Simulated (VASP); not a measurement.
# Ba3PN (Pm-3m) in VASP: a series of runs

Ba3PN is run at these levels: r2SCAN; tasks: single point.

All numbers are computed with VASP 6.6.1; they aren't measurements. Logs are shortened: lines on timing, memory, paths and dates and some standing lists are left out, and cuts for length are marked.

### Step 1. The cell of the first run

It takes space group Pm-3m (No. 221, cubic). Conventional cell: a = 5.522 Å, b = 5.522 Å, c = 5.522 Å, α = 90.00°, β = 90.00°, γ = 90.00°. Ba (site symmetry 4/mmm) has 2 N at 2.76 Å within 3.6 Å. P (site symmetry m-3m) has 12 Ba at 3.90 Å and 8 N at 4.78 Å within 5.1 Å. N (site symmetry m-3m) has 6 Ba at 2.76 Å within 3.6 Å.

### Step 2. Single point, r2SCAN

Input file POSCAR:

```
Ba3PN
1.0
    5.5224583572      0.0000000000      0.0000000000
    0.0000000000      5.5224583572      0.0000000000
    0.0000000000      0.0000000000      5.5224583572
Ba P N
3 1 1
Direct
    0.0000000000      0.5000000000      0.5000000000
    0.5000000000      0.0000000000      0.5000000000
    0.5000000000      0.5000000000      0.0000000000
    0.0000000000      0.0000000000      0.0000000000
    0.5000000000      0.5000000000      0.5000000000
```

Input file INCAR.step1:

```
ALGO = Normal
EDIFF = 1E-4
ENCUT = 520
GGA = PE
ISMEAR = 0
LASPH = T
LCHARG = F
LREAL = F
LWAVE = T
NBANDS = 28
NELM = 100
PREC = Accurate
SIGMA = 0.01
```

Input file INCAR.step2:

```
ALGO = Normal
EDIFF = 1E-6
ENCUT = 520
ISIF = 2
ISMEAR = 0
ISTART = 1
LASPH = T
LCHARG = T
LELF = T
LMIXTAU = T
LREAL = F
LVHAR = T
LWAVE = F
METAGGA = R2SCAN
NBANDS = 28
NELM = 100
PREC = Accurate
SIGMA = 0.01
```

Input file KPOINTS:

```
k-points
0
Gamma
  4 4 4
```

Potentials or basis: VASP PAW PBE potentials, release 64 (Ba_sv, P, N).

Launch:

```console
$ cat potpaw_PBE.64/Ba_sv/POTCAR potpaw_PBE.64/P/POTCAR potpaw_PBE.64/N/POTCAR > POTCAR
$ cp INCAR.step1 INCAR
$ mpirun -np 1 vasp_std > vasp.out
$ cp INCAR.step2 INCAR
$ mpirun -np 1 vasp_std > vasp.out
```

OUTCAR:

```text
EDIFF = 1E-6
   ENCUT = 520
   ISIF = 2
   ISMEAR = 0
   ISTART = 1
   LASPH = T
   LREAL = F
   METAGGA = R2SCAN
   NELM = 100
   PREC = Accurate

 ion  position               nearest neighbor table
   1  0.000  0.500  0.500-   5 2.76   5 2.76   2 3.90   3 3.90   2 3.90   2 3.90   3 3.90   3 3.90
                             3 3.90   2 3.90
   2  0.500  0.000  0.500-   5 2.76   5 2.76   1 3.90   3 3.90   1 3.90   3 3.90   3 3.90   3 3.90
                             1 3.90   1 3.90
   3  0.500  0.500  0.000-   5 2.76   5 2.76   1 3.90   1 3.90   2 3.90   2 3.90   2 3.90   2 3.90
                             1 3.90   1 3.90
   4  0.000  0.000  0.000-
   5  0.500  0.500  0.500-   1 2.76   2 2.76   3 2.76   3 2.76   2 2.76   1 2.76

  LATTYP: Found a simple cubic cell.
 ALAT       =     5.5224583572

  Lattice vectors:

 A1 = (   5.5224583572,   0.0000000000,   0.0000000000)
 A2 = (   0.0000000000,   5.5224583572,   0.0000000000)
 A3 = (   0.0000000000,   0.0000000000,   5.5224583572)

Analysis of symmetry for initial positions (statically):
=====================================================================
 Subroutine PRICEL returns:
 Original cell was already a primitive cell.

 Routine SETGRP: Setting up the symmetry group for a
 simple cubic supercell.

 Subroutine GETGRP returns: Found 48 space group operations
 (whereof 48 operations were pure point group operations)
 out of a pool of 48 trial point group operations.

The static configuration has the point symmetry O_h .

Analysis of symmetry for dynamics (positions and initial velocities):
=====================================================================
 Subroutine PRICEL returns:
 Original cell was already a primitive cell.

 Routine SETGRP: Setting up the symmetry group for a
 simple cubic supercell.

 Subroutine GETGRP returns: Found 48 space group operations
 (whereof 48 operations were pure point group operations)
 out of a pool of 48 trial point group operations.

The dynamic configuration has the point symmetry O_h .

 Subroutine INISYM returns: Found 48 space group operations
 (whereof 48 operations are pure point group operations),
 and found     1 'primitive' translations

----------------------------------------------------------------------------------------

[... 82 lines left out ...]
   NELM   =    100;   NELMIN=  2; NELMDL=  0     # of ELM steps
   EDIFF  = 0.1E-05   stopping-criterion for ELM
   LREAL  =      F    real-space projection
   EDIFFG = 0.1E-04   stopping-criterion for IOM
   NSW    =      0    number of steps for IOM
   IBRION =     -1    ionic relax: 0-MD 1-quasi-New 2-CG
   NFREE  =      0    steps in history (QN), initial steepest desc. (CG)
   ISIF   =      2    stress and relaxation
   ISYM   =      2    0-nonsym 1-usesym 2-fastsym
   POTIM  = 0.5000    time-step for ionic-motion
   TEBEG  =    0.0;   TEEND  =   0.0 temperature during run
   PSTRESS=    0.0 pullay stress
   NELECT =      40.0000    total number of electrons
   NUPDOWN=      -1.0000    fix difference up-down
   EMIN   =  10.00;   EMAX   =-10.00  energy-range for DOS
   EFERMI =   0.00;   METHOD = LEGACY
   ISMEAR =     0;   SIGMA  =   0.01  broadening in eV -4-tet -1-fermi 0-gaus
   EFERMI_NEDOS =   21; number of points for ismear=-14 and -15
   IALGO  =     38    algorithm
   IMIX   =      4    mixing-type and parameters
     AMIX     =   0.40;   BMIX     =  1.00
     AMIX_MAG =   1.60;   BMIX_MAG =  1.00
  volume/ion in A,a.u.               =      33.68       227.31
  Fermi-wavevector in a.u.,A,eV,Ry     =   1.013824  1.915849 13.984588  1.027838
  Thomas-Fermi vector in A             =   2.147015
   LORBIT       =      0    0 simple, 1 ext, 2 COOP (PROOUT), +10 PAW based schemes
   METAGGA = R2SCAN    functional components
   LHFCALC =     F    Hartree Fock is set to
   AEXX    =    0.0000 exact exchange contribution
   IVDW    =     0    specifies the selected vdW correction
   LEPSILON=     F    determine dielectric tensor
   LRPA    =     F    only Hartree local field effects (RPA)
 non-spin polarized calculation
 Gauss-broadening in eV      SIGMA  =   0.01
  energy-cutoff  :      520.00
  volume of cell :      168.42
 maximum number of plane-waves:      4632
 NGX is ok and might be reduce to    42
   NGX = 21   NGY = 21   NGZ = 21

 number of electron      39.9999998 magnetization

 Free energy of the ion-electron system (eV)
  ---------------------------------------------------
  ext. energy  EPLUGINS =         0.00000000
  ---------------------------------------------------
  free energy    TOTEN  =      -101.17010776 eV

  energy without entropy =     -101.17010776  energy(sigma->0) =     -101.17010776

 E-fermi :   2.8464     XC(G=0):  -8.9755

 val. band max:        2.7873723322   @ k =   0.0000   0.0000   0.0000
 cond. band min:       3.0126944770   @ k =   0.0000   0.0000   0.0000
 fundamental gap:      0.2253221448
 Fermi energy:         2.8464093966

 k-point     1 :       0.0000    0.0000    0.0000
  band No.  band energies     occupation
      1     -26.4405      2.00000
      2     -26.2189      2.00000
      3     -26.2189      2.00000
      4     -11.6811      2.00000
      5     -11.6811      2.00000
      6     -11.6811      2.00000
[... 299 lines left out ...]
     27       5.4366      0.00000
     28       7.2808      0.00000

------------------------ aborting loop because EDIFF is reached ----------------------------------------

  FORCE on cell =-STRESS in cart. coord.  units (eV):
  Direction    XX          YY          ZZ          XY          YZ          ZX
  --------------------------------------------------------------------------------------
  -------------------------------------------------------------------------------------
  Total       -2.0612545     -2.0612545     -2.0612545      0.0000000      0.0000000     -0.0000000
  in kB      -19.6085212    -19.6085212    -19.6085212      0.0000000      0.0000000     -0.0000000
  external PRESSURE =     -19.6085212 kB  Pullay stress =       0.0000000 kB

 VOLUME and BASIS-vectors are now :
 -----------------------------------------------------------------------------
  energy-cutoff  :      520.00
  volume of cell :      168.42
      direct lattice vectors                 reciprocal lattice vectors
     5.522458357  0.000000000  0.000000000     0.181078776  0.000000000  0.000000000
     0.000000000  5.522458357  0.000000000     0.000000000  0.181078776  0.000000000
     0.000000000  0.000000000  5.522458357     0.000000000  0.000000000  0.181078776

 POSITION                                       TOTAL-FORCE (eV/Angst)
 -----------------------------------------------------------------------------------
      0.00000      2.76123      2.76123         0.000000      0.000000      0.000000
      2.76123      0.00000      2.76123         0.000000      0.000000      0.000000
      2.76123      2.76123      0.00000         0.000000      0.000000      0.000000
      0.00000      0.00000      0.00000         0.000000      0.000000      0.000000
      2.76123      2.76123      2.76123         0.000000      0.000000      0.000000
 -----------------------------------------------------------------------------------
    total drift:                                0.000000     -0.000000      0.000000

  FREE ENERGIE OF THE ION-ELECTRON SYSTEM (eV)
  ---------------------------------------------------
  free  energy   TOTEN  =      -101.1701077558 eV

  energy  without entropy=     -101.1701077558  energy(sigma->0) =     -101.17010776
```

OUTCAR.step1:

```text
EDIFF = 1E-4
   ENCUT = 520
   GGA = PE
   ISMEAR = 0
[... 529 lines left out ...]
      2.76123      0.00000      2.76123         0.000000      0.000000      0.000000
      2.76123      2.76123      0.00000         0.000000      0.000000      0.000000
      0.00000      0.00000      0.00000         0.000000      0.000000      0.000000
      2.76123      2.76123      2.76123         0.000000      0.000000      0.000000
 -----------------------------------------------------------------------------------
    total drift:                                0.000000     -0.000000      0.000000

  FREE ENERGIE OF THE ION-ELECTRON SYSTEM (eV)
  ---------------------------------------------------
  free  energy   TOTEN  =       -22.2317919176 eV

  energy  without entropy=      -22.2315268879  energy(sigma->0) =      -22.23165940
```

Wall time 2.1 min (1 thread of Intel Xeon Platinum 8488C (Sapphire Rapids), shared host); peak memory 0.31 GiB.

Results:

| Item | Value |
| --- | --- |
| Free energy | -101.1701 eV |
| Pressure | -2.0 GPa |
| Band gap on the k mesh | 0.23 eV, direct |

Caveat: the PAW data sets were made with another functional, which shifts forces and pressure a little; spin-orbit coupling is left out, which moves the levels of the heavy elements.

### Step 3. Single point, r2SCAN

This run uses another cell than the first one, of 34.66 Å³/atom, 1.029 times its volume.

POSCAR: that of step 2 with these lines changed.

```diff
@@ -2,5 +2,5 @@
 1.0
-    5.5224583572      0.0000000000      0.0000000000
-    0.0000000000      5.5224583572      0.0000000000
-    0.0000000000      0.0000000000      5.5224583572
+    5.5750563643      0.0000000000      0.0000000000
+    0.0000000000      5.5750563643      0.0000000000
+    0.0000000000      0.0000000000      5.5750563643
 Ba P N
```

Input file INCAR.step1:

```
SYSTEM = Ba3PN
ALGO = Normal ; EDIFF = 1E-4
ENCUT = 520 ; GGA = PE
ISMEAR = 0 ; LASPH = .TRUE.
LCHARG = .FALSE. ; LREAL = .FALSE.
LWAVE = .TRUE. ; NBANDS = 28
NELM = 100 ; PREC = Accurate
SIGMA = 0.01
```

Input file INCAR.step2:

```
SYSTEM = Ba3PN
ALGO = Normal ; EDIFF = 1E-6
ENCUT = 520 ; ISIF = 2
ISMEAR = 0 ; ISTART = 1
LASPH = .TRUE. ; LCHARG = .TRUE.
LELF = .TRUE. ; LMIXTAU = .TRUE.
LREAL = .FALSE. ; LVHAR = .TRUE.
LWAVE = .FALSE. ; METAGGA = R2SCAN
NBANDS = 28 ; NELM = 100
PREC = Accurate ; SIGMA = 0.01
```

Input file KPOINTS:

```
k-points
0
G
  4 4 4
  0 0 0
```

Potentials or basis: VASP PAW PBE potentials, release 64 (Ba_sv, P, N).

Launch:

```console
$ cat potpaw_PBE.64/Ba_sv/POTCAR potpaw_PBE.64/P/POTCAR potpaw_PBE.64/N/POTCAR > POTCAR
$ cp INCAR.step1 INCAR
$ mpirun -np 1 vasp_std > vasp.out
$ cp INCAR.step2 INCAR
$ mpirun -np 1 vasp_std > vasp.out
```

OUTCAR:

```text
SYSTEM = Ba3PN
   EDIFF = 1E-6
   ENCUT = 520
   ISIF = 2
   ISMEAR = 0
   ISTART = 1
   LASPH = .TRUE.
   LREAL = .FALSE.
   METAGGA = R2SCAN
   NELM = 100
   PREC = Accurate

 ion  position               nearest neighbor table
   1  0.000  0.500  0.500-   5 2.79   5 2.79   2 3.94   3 3.94   2 3.94   2 3.94   3 3.94   3 3.94
                             3 3.94   2 3.94
   2  0.500  0.000  0.500-   5 2.79   5 2.79   1 3.94   3 3.94   1 3.94   3 3.94   3 3.94   3 3.94
                             1 3.94   1 3.94
[... 501 lines left out ...]
  --------------------------------------------------------------------------------------
  -------------------------------------------------------------------------------------
  Total       -3.1039790     -3.1039790     -3.1039790     -0.0000000      0.0000000     -0.0000000
  in kB      -28.6999780    -28.6999780    -28.6999780     -0.0000000      0.0000000     -0.0000000
  external PRESSURE =     -28.6999780 kB  Pullay stress =       0.0000000 kB

 VOLUME and BASIS-vectors are now :
 -----------------------------------------------------------------------------
  energy-cutoff  :      520.00
  volume of cell :      173.28
      direct lattice vectors                 reciprocal lattice vectors
     5.575056364  0.000000000  0.000000000     0.179370384  0.000000000  0.000000000
     0.000000000  5.575056364  0.000000000     0.000000000  0.179370384  0.000000000
     0.000000000  0.000000000  5.575056364     0.000000000  0.000000000  0.179370384

 POSITION                                       TOTAL-FORCE (eV/Angst)
 -----------------------------------------------------------------------------------
      0.00000      2.78753      2.78753         0.000000      0.000000      0.000000
      2.78753      0.00000      2.78753         0.000000      0.000000      0.000000
      2.78753      2.78753      0.00000         0.000000      0.000000      0.000000
      0.00000      0.00000      0.00000         0.000000      0.000000      0.000000
      2.78753      2.78753      2.78753         0.000000      0.000000      0.000000
 -----------------------------------------------------------------------------------
    total drift:                                0.000000     -0.000000      0.000000

  FREE ENERGIE OF THE ION-ELECTRON SYSTEM (eV)
  ---------------------------------------------------
  free  energy   TOTEN  =      -101.0973140740 eV

  energy  without entropy=     -101.0973140740  energy(sigma->0) =     -101.09731407
```

OUTCAR.step1:

```text
SYSTEM = Ba3PN
   EDIFF = 1E-4
   ENCUT = 520
   GGA = PE
   ISMEAR = 0
[... 529 lines left out ...]
      2.78753      0.00000      2.78753         0.000000      0.000000      0.000000
      2.78753      2.78753      0.00000         0.000000      0.000000      0.000000
      0.00000      0.00000      0.00000         0.000000      0.000000      0.000000
      2.78753      2.78753      2.78753         0.000000      0.000000      0.000000
 -----------------------------------------------------------------------------------
    total drift:                                0.000000     -0.000000      0.000000

  FREE ENERGIE OF THE ION-ELECTRON SYSTEM (eV)
  ---------------------------------------------------
  free  energy   TOTEN  =       -22.1747373228 eV

  energy  without entropy=      -22.1747373225  energy(sigma->0) =      -22.17473732
```

Wall time 2.5 min (1 thread of Intel Xeon Platinum 8488C (Sapphire Rapids), shared host); peak memory 0.31 GiB.

What came out:

```yaml
Free_energy: -101.0973 eV
Pressure: -2.9 GPa
Band_gap_on_the_k_mesh: 0.29 eV, direct
```

Levels at points of the mesh, in eV from the valence-band top:
```tsv
k point	band 17	band 18	band 19	band 20	band 21	band 22	band 23	band 24
(0.00, 0.00, 0.00)	-0.83	0.00	0.00	0.00	0.29	0.29	0.61	0.79
(0.50, 0.00, 0.00)	-1.28	-1.28	-0.32	-0.32	1.26	1.60	1.91	2.22
(0.50, 0.50, 0.00)	-1.59	-1.59	-1.59	-0.62	2.45	2.45	2.80	2.80
(0.50, 0.50, 0.50)	-2.31	-1.14	-1.14	-1.14	1.75	1.87	1.87	1.87
```

Caveat: the PAW data sets were made with another functional, which shifts forces and pressure a little; spin-orbit coupling is left out, which moves the levels of the heavy elements.
